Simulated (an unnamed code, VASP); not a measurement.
# WC: VASP beside the unnamed code

One calculation is typed for both programs; each brings its own data sets. How far apart do they land? The cell is taken from a series of runs on this material, whose earlier steps may have relaxed, scaled, displaced or heated it; both programs get it as it stands.

Calculated with the unnamed code; plane waves, with VASP 6.6.1 beside it; PBEsol.

## (1) The starting structure

The structure is cubic, space group Fm-3m (No. 225). The conventional cell has a = 4.302 Å, b = 4.302 Å, c = 4.302 Å, α = 90.00°, β = 90.00°, γ = 90.00°. W has 6 C at 2.15 Å nearest. Nearest to C lie 6 W at 2.15 Å. Farther neighbours are not listed.

Coordinates:

```cif
data_structure
_symmetry_space_group_name_H-M 'P 1'
_symmetry_Int_Tables_number 1
_cell_length_a 3.0417
_cell_length_b 3.0417
_cell_length_c 3.0417
_cell_angle_alpha 60.000
_cell_angle_beta 60.000
_cell_angle_gamma 60.000
_cell_volume 19.90
loop_
_atom_site_label
_atom_site_type_symbol
_atom_site_fract_x
_atom_site_fract_y
_atom_site_fract_z
_atom_site_occupancy
W1 W 0.00000 0.00000 0.00000 1
C2 C 0.50000 0.50000 0.50000 1
```

## (2) the unnamed code: zone-centre phonons, PBEsol

The unnamed code runs on its PAW soft_1 files.

Second derivatives magnify differences that forces hide, and they need a tight electronic threshold.

Contents of input.yaml:

```yaml
crystal:
  lattice:
    - [0.0, 2.1508343011, 2.1508343011]
    - [2.1508343011, 0.0, 2.1508343011]
    - [2.1508343011, 2.1508343011, 0.0]
  atoms:
    - { symbol: W, position: [0.0, 0.0, 0.0] }
    - { symbol: C, position: [0.5, 0.5, 0.5] }
kpoints:
  mp_grid: { grid: [16, 16, 16] }
hamiltonian:
  xc: pbesol
  pseudopotentials: { kind: paw, paw: { folder: soft_1 }, xc_functional: pbe }
scf:
  occupations: { method: methfessel_paxton, width: 0.2 }
output:
  eigenvalues: true
phonons:
  method: dfpt
  qmesh: [4, 4, 4]
  temperatures: { t_max: 1000, t_step: 50 }
  qpath:
    path:
      - [[0.0, 0.0, 0.0], [0.5, 0.0, 0.5], [0.625, 0.25, 0.625]]
      - [[0.375, 0.375, 0.75], [0.0, 0.0, 0.0], [0.5, 0.5, 0.5], [0.5, 0.25, 0.75], [0.5, 0.0, 0.5]]
    npoints: 10
```

Run with:

```bash
dft run input.yaml --threads 4 --pin off --max-ram 10240MiB --backend cpu --events-out ev --progress --plain --runs-dir out
```

Numbers of over 12 decimals in the logs are rounded to 6 here.

Log:

```text
Engine: dft, aarch64-unknown-linux-gnu
Pseudopotentials: kind: paw
Pseudopotential: W, paw, valence charge 14, recommended cutoff 420 eV (normal), soft_1/W.paw
Pseudopotential: C, paw, valence charge 4, recommended cutoff 420 eV (normal), soft_1/C.paw
Functional definition: PBEsol
  exchange = pbesol_x
  correlation = pbesol_c
Crystal: 2 atoms, lattice volume = 19.900 Å³
Basis set: ecut = 420 eV, 387 PW (Γ), exchange–correlation on 48×48×48 points (8 copies of the dense FFT grid, shifted against one another)
Bands: 13, of which v1, the nominal top of the filled ones, is band 9 counted from 1 (8 counted from 0)
Symmetry: 48 space group operations
k-points: 145 of 4096
Non-local potential: W, projectors of the file, l = 0: 3, l = 1: 2, l = 2: 2, l = 3: 1
Non-local potential: C, projectors of the file, l = 0: 2, l = 1: 2, l = 2: 1
PAW form: soft (Blöchl's): semilocal exchange-correlation on the pseudo side does not see the compensation charge
PAW frozen core: W, regenerated for the run's functional, and the local potential with it (the file was generated under x = pbe(κ = 0.804, μ = 0.219515), c = pbe(β = 0.066725))
PAW frozen core: C, regenerated for the run's functional, and the local potential with it (the file was generated under x = pbe(κ = 0.804, μ = 0.219515), c = pbe(β = 0.066725))
PAW one-centre angular grid: W, 590 points (default); XC on 64 Gauss nodes
PAW one-centre angular grid: C, 110 points (default); XC on 64 Gauss nodes
Initial density: superposition of atomic densities (chi_scale 0.1, normalization cell, long waves kept (reshape's long-wave potential 0.00 eV rms))
Initial wavefunctions: pseudopotential atomic-orbital guess
Functional: x = pbesol(κ = 0.804, μ = 0.123457), c = pbesol(β = 0.046)
SCF iter   1: F=—  HF=-10505.345759 eV  |F-HF|=—  |Δ(HF+E_count)|=         —  Δρ=1.48e-1  dr2=5.86e0  ethr=3.10e-3  ⟨swp⟩=5.0  Hψ=20412  notcnv=0
automatic band count: the SCF goes on with 17 bands, as 13 were too few: the levels above may hold too much charge
preconditioner: auto → none  [metal: Δε(μ)=0.035 eV  Ē_g=15.825 eV  σ=0.200 eV  W_gap=0.15  n_scr=8 (ndim 8)  ℏωp=26.3 eV  f_vac=0.000  D(μ)=1.15/eV (n_scr^D=14)  sad-step TF]
SCF iter   2: F=—  HF=-10504.673052 eV  |F-HF|=—  |Δ(HF+E_count)|=   6.73e-1  S|Δr|=    0.00e0  Δρ=1.10e-1  dr2=3.30e0  ethr=3.10e-3  ⟨swp⟩=2.0  Hψ=4166  notcnv=0  defer=332
SCF iter   3: F=—  HF=-10503.859502 eV  |F-HF|=—  |Δ(HF+E_count)|=   8.14e-1  S|Δr|=    0.00e0  Δρ=2.58e-2  dr2=1.75e-1  ethr=3.10e-3  ⟨swp⟩=2.2  Hψ=3631  notcnv=0  defer=332
SCF iter   4: F=—  HF=-10503.817298 eV  |F-HF|=—  |Δ(HF+E_count)|=   4.22e-2  S|Δr|=    0.00e0  Δρ=9.05e-4  dr2=1.03e-4  ethr=9.71e-4  ⟨swp⟩=1.6  Hψ=3698  notcnv=0  defer=325
SCF iter   5: F=—  HF=-10503.817357 eV  |F-HF|=—  |Δ(HF+E_count)|=   5.87e-5  S|Δr|=    0.00e0  Δρ=1.25e-4  dr2=6.72e-7  ethr=5.74e-7  ⟨swp⟩=2.1  Hψ=3038  notcnv=0  defer=325
SCF iter   6: F=—  HF=-10503.817358 eV  |F-HF|=—  |Δ(HF+E_count)|=   1.93e-6  S|Δr|=    0.00e0  Δρ=1.54e-5  dr2=2.67e-8  ethr=3.73e-9  ⟨swp⟩=2.6  Hψ=3549  notcnv=0  defer=325
SCF iter   7: F=—  HF=-10503.817358 eV  |F-HF|=—  |Δ(HF+E_count)|=   6.18e-9  S|Δr|=    0.00e0  Δρ=2.26e-6  dr2=1.19e-9  ethr=1.48e-10  ⟨swp⟩=2.7  Hψ=3354  notcnv=0  defer=325
SCF iter   8: F=—  HF=-10503.817358 eV  |F-HF|=—  |Δ(HF+E_count)|=  2.18e-10  S|Δr|=    0.00e0  Δρ=3.31e-7  dr2=2.00e-11  ethr=6.59e-12  ⟨swp⟩=2.7  Hψ=3280  notcnv=0  defer=325
SCF iter   9: F=-10503.817358 eV  HF=-10503.817358 eV  |F-HF|=3.64e-12  |Δ(HF+E_count)|=  7.28e-12  S|Δr|=    0.00e0  Δρ=3.69e-8  dr2=3.10e-13  ethr=1.00e-12  ⟨swp⟩=9.7  Hψ=10802  notcnv=0
SCF 1 converged in 9 iterations: F = -10503.817358 eV  dr2 = 3.10e-13
  greatest PAW one-centre occupation: 0.999 electrons in one spin orbital (limit 2), on the W atom at site 0 (counted from 0), in its partial waves of l = 0
Initial density: read from a saved state, or passed on in memory by an earlier SCF of this step, an earlier step, the calling program or the single point that the run made first
iter 1 solved again at ethr=5.11e-9 eV; its pass at ethr=3.10e-3 eV (dr2=9.20e-7 eV) is discarded
SCF iter   1: F=—  HF=-10503.817358 eV  |F-HF|=—  |Δ(HF+E_count)|=         —  Δρ=1.04e-7  dr2=1.96e-12  ethr=5.11e-9  ⟨swp⟩=3.2  Hψ=15178  notcnv=0
eigensolver tolerance schedule: the retry pair's looser diagonalisation over-reported the residual by 469378.90 of it (diagonalisation noise at 3.42 of the residual, at the tolerance the schedule requests for it); recorded, not acted on — ethr = c·dr2/N_el stays at c = 1.0e-1
preconditioner: auto → none  [metal: Δε(μ)=0.010 eV  Ē_g=10.353 eV  σ=0.200 eV  W_gap=0.04  n_scr=8 (ndim 8)  ℏωp=26.3 eV  f_vac=0.000  D(μ)=0.98/eV (n_scr^D=14)]
SCF iter   2: F=-10503.817358 eV  HF=-10503.817358 eV  |F-HF|=1.82e-12  |Δ(HF+E_count)|=  2.80e-10  S|Δr|=    0.00e0  Δρ=8.75e-8  dr2=1.76e-12  ethr=1.00e-12  ⟨swp⟩=5.1  Hψ=7009  notcnv=0
SCF 2 converged in 2 iterations: F = -10503.817358 eV  dr2 = 1.76e-12
phonons: the bands overlap, so this run is a metal and interpolates without the dipole-dipole term. If the crystal is really an insulator or semiconductor, its LO-TO splitting is missing
NSCF: frozen V_eff on 145 k-points
NSCF: frozen V_eff on 349 k-points
DFPT response loops at q = (0, 0, 0) (fractional): preconditioner auto → Kerker (q_TF=auto, 2.683 Å⁻¹) (partly filled bands, converged f_vac=0.000); β = 1.00, the filter's whole step (`scf.mixing.beta` (0.50) is not read by the response loops under this deck's `scf.mixing.preconditioner`; to damp them name `kerker` or `kerker_dos`, under which they read `scf.mixing.beta`, and type it under 1.00, their step now; both keys bind the ground state too); Broyden in place of MSR1
NSCF: frozen V_eff on 4352 k-points
DFPT response loops at q = (0, 0, 0.25) (fractional): mixed as the last ones told, above
NSCF: frozen V_eff on 2196 k-points
DFPT response loops at q = (0, 0, -0.5) (fractional): mixed as the last ones told, above
NSCF: frozen V_eff on 2320 k-points
DFPT response loops at q = (0, 0.25, 0.25) (fractional): mixed as the last ones told, above
NSCF: frozen V_eff on 8192 k-points
DFPT response loops at q = (0, 0.25, -0.5) (fractional): mixed as the last ones told, above
NSCF: frozen V_eff on 4352 k-points
DFPT response loops at q = (0, 0.25, -0.25) (fractional): mixed as the last ones told, above
NSCF: frozen V_eff on 1242 k-points
DFPT response loops at q = (0, -0.5, -0.5) (fractional): mixed as the last ones told, above
NSCF: frozen V_eff on 2320 k-points
DFPT response loops at q = (0.25, -0.5, -0.25) (fractional): mixed as the last ones told, above
SCF converged after 9 iterations
Stability not checked: this state was not tested for a lower state beside it, because cold or Methfessel-Paxton smearing, or corrected tetrahedra, fill the levels in a way that the test cannot read (fill_not_monotonic; see scf.lower_state_search)
Free energy (F): -10503.817358 eV
Harris-Foulkes:  -10503.817358 eV  (|F-HF|=3.64e-12)
Internal energy: -10503.817205 eV  (E = F + TS)
E sigma→0 (E₀):  -10503.817320 eV
Entropy (-TS):   -0.000153 eV (-0.077 meV/atom)
Fermi energy:    22.963287 eV
--- Per-component energies (eV) ---
  E_band       = -43.399227
  E_kinetic    = 513.737526
  E_local      = -556.386922  (includes V_loc(G=0)·N_el)
  E_nonlocal   = 0.573599
  E_hartree    = 231.207066
  E_xc         = -314.816334
  E_vxc        = -291.828621  (∫ρ·V_xc dr)
  E_paw        = -8547.248574  (= ΣΔE_a)
  E_vpaw       = -171.909106  (= ΣTr[D̂ρ^β])
  E_aug_tail   = 0.000153  (compensation charges beyond the density's cutoff)
  E_ewald      = -1831.126678
  E_core_change = 0.242958  (= ΣΔE_core)
  E_smearing   = -0.000153  (= −TS)
  E_closure    = 0.000000  (closes the sum)
  Σ components = -10503.817358   (vs F -10503.817358, Δ=0.00e0)
--- Band table (eV; the first three rows and the last of 145) ---
  k-point 0: bands = [... 5 lower, 19.9363, 19.9363, 19.9363, 21.7887, 21.7887, 21.7887, 21.8980, 21.8980, ... 4 higher]
  k-point 1: bands = [... 5 lower, 19.5163, 19.8499, 19.8499, 20.7864, 20.7864, 21.9833, 23.2194, 23.2194, ... 4 higher]
  k-point 2: bands = [... 5 lower, 18.6018, 19.1253, 19.1253, 20.6902, 20.6902, 22.3033, 24.7246, 24.7246, ... 4 higher]
  k-point 144: bands = [... 5 lower, 16.2633, 16.5794, 16.5794, 23.4504, 23.4504, 25.4606, 26.7362, 28.4116, ... 4 higher]
--- Phonons (Γ-DFPT): 2 representative perturbations + reference (Σ response iterations 6) ---
  ASR residual: 2.651e-5 → 0.000e0 eV/Å²; symmetrization residual: 7.581e-7 eV/Å²
  ASR residual per site (eV/Å²): 2.65e-5 1.37e-5
  Γ frequencies (cm⁻¹): 0.00 0.00 0.00 455.27 455.27 455.27
--- Phonons (arbitrary-q DFPT): 8 irreducible q on the 4×4×4 mesh ---
  q = [0.0000, 0.0000, 0.0000] (star 1, of the zone-centre solve; hermiticity 1.76e-7, symmetrization 8.35e-14): -0.00 -0.00 0.00 455.27 455.27 455.27
  q = [0.0000, 0.0000, 0.2500] (star 8, 2 solved perturbations on 2176 of 4096 k-point pairs; hermiticity 1.60e-7, symmetrization 1.66e-13): 75.30 75.30 145.49 586.51 586.51 653.00
  q = [0.0000, 0.0000, -0.5000] (star 4, 2 solved perturbations on 1098 of 4096 k-point pairs; hermiticity 1.67e-14, symmetrization 1.90e-13): 72.39 72.39 152.84 655.13 655.13 724.62
  q = [0.0000, 0.2500, 0.2500] (star 6, 4 solved perturbations in 3616 linear systems a pass and spin channel, the states on 1160 of 4096 k-point pairs; hermiticity 3.35e-8, symmetrization 1.81e-14): 68.27 68.27 117.11 522.27 522.27 689.78
  q = [0.0000, 0.2500, -0.5000] (star 24, 4 solved perturbations in 12544 linear systems a pass and spin channel, the states on 4096 of 4096 k-point pairs; hermiticity 9.56e-8, symmetrization 3.06e-14): -18.36 49.51 69.53 616.38 638.05 673.21
  q = [0.0000, 0.2500, -0.2500] (star 12, 4 solved perturbations in 6672 linear systems a pass and spin channel, the states on 2176 of 4096 k-point pairs; hermiticity 2.74e-8, symmetrization 1.47e-13): 75.86 78.52 145.13 544.59 677.98 708.80
  q = [0.0000, -0.5000, -0.5000] (star 3, 4 solved perturbations in 1940 linear systems a pass and spin channel, the states on 621 of 4096 k-point pairs; hermiticity 2.42e-7, symmetrization 2.73e-14): -159.99 51.83 51.83 572.95 587.38 587.38
  q = [0.2500, -0.5000, -0.2500] (star 6, 4 solved perturbations in 3498 linear systems a pass and spin channel, the states on 1160 of 4096 k-point pairs; hermiticity 5.89e-8, symmetrization 7.85e-14): -96.99 -96.99 132.93 603.45 603.45 690.05
  sum rule: each row above includes the acoustic sum rule's correction from the zone centre's row sums; it moved no ω² by more than (0.56 cm⁻¹)²
  mesh force constants: q→R imaginary residual 6.60e-18; ASR residual 2.651e-5 → 0.000e0 eV/Å²; symmetrization residual 7.105e-15 eV/Å²
  interpolated dispersion: 62 rows × 6 modes
  density of states and harmonic sums: on the 28×28×28 q-mesh, interpolated from the force constants of a 4×4×4 supercell (no non-analytic term)
  largest difference from the sums on the solved wave vectors: F 1.46e-2 eV, S 1.91e-5 and C_V 4.47e-6 eV/K
  zero-point energy: 0.129260 eV/cell   skipped modes (ω ≤ 0): 358, of them read as no rigid motion or as one in doubt: 355 (6.042e-1 modes/cell left out, lowest -159.99 cm⁻¹)   left out of the sums: 1.01e-1 of the cell's modes: C_V's classical limit lies that fraction below 3 k_B per atom; for a crystal, a wire or a layer, F and S can be off by more, and a phonons.interpolated_qmesh denser along its periods is the remedy for the sampling
```

Run time: 4.3 min. Hardware: 4 threads of Arm Neoverse V1, shared host; peak memory 3.1 GiB.

Reading the cycles: dr2 is the Hartree energy of the density residual (eV), the measure of convergence; HF is the Harris–Foulkes estimate of the energy, which meets the free energy F at convergence.

[end of part 1 of 2]

[Lines on the potential files, build, host, timing and source positions are cut from VASP's logs without a mark.]

[Logs are printed without paths, hosts, clocks, repeated set-up lines and the standing remarks that a program may print on its own settings, such as how far it seeks lower states.]

[Hosts, paths, dates, database ids (printed as entryN), source tags and the programs' standing remarks are cut or masked in the printed files.]

[VASP runs that did not converge can be left out without a line of their own.]
